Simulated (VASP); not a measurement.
A run of VASP 6.6.1:

INCAR

```
PREC = Accurate
ENCUT = 520
EDIFF = 1E-6
ISMEAR = 0
SIGMA = 0.15
LREAL = F
LASPH = T
NELM = 60
ALGO = Fast
ISIF = 2
LWAVE = F
LCHARG = F
GGA = PE
NBANDS = 20
```

Contents of KPOINTS:

```
Automatic mesh
0
Gamma
  14 14 12
```

The input POSCAR:

```
TlSn
1.0
    3.6147298654      0.0000000000      0.0000000000
    0.0000000000      3.6147298654      0.0000000000
    0.0000000000      0.0000000000      4.3750000000
Tl Sn
1 1
Direct
    0.0000000000      0.0000000000      0.0000000000
    0.5000000000      0.5000000000      0.5000000000
```

Potentials or basis: VASP PAW PBE potentials, release 64 (Tl_d, Sn_d).

Run with:

```sh
$ cat potpaw_PBE.64/Tl_d/POTCAR potpaw_PBE.64/Sn_d/POTCAR > POTCAR
$ mpirun -np 1 vasp_std > vasp.out
```

Hardware: 1 thread of Intel(R) Xeon(R) 6975P-C (Granite Rapids) (shared host).

**Question.** Estimate the wall time of this run.

**Answer.** Run time: 98 s on 1 thread of Intel(R) Xeon(R) 6975P-C (Granite Rapids), with other jobs on the host, peak memory 0.39 GiB. Counts: scf iterations 12, k points 252.
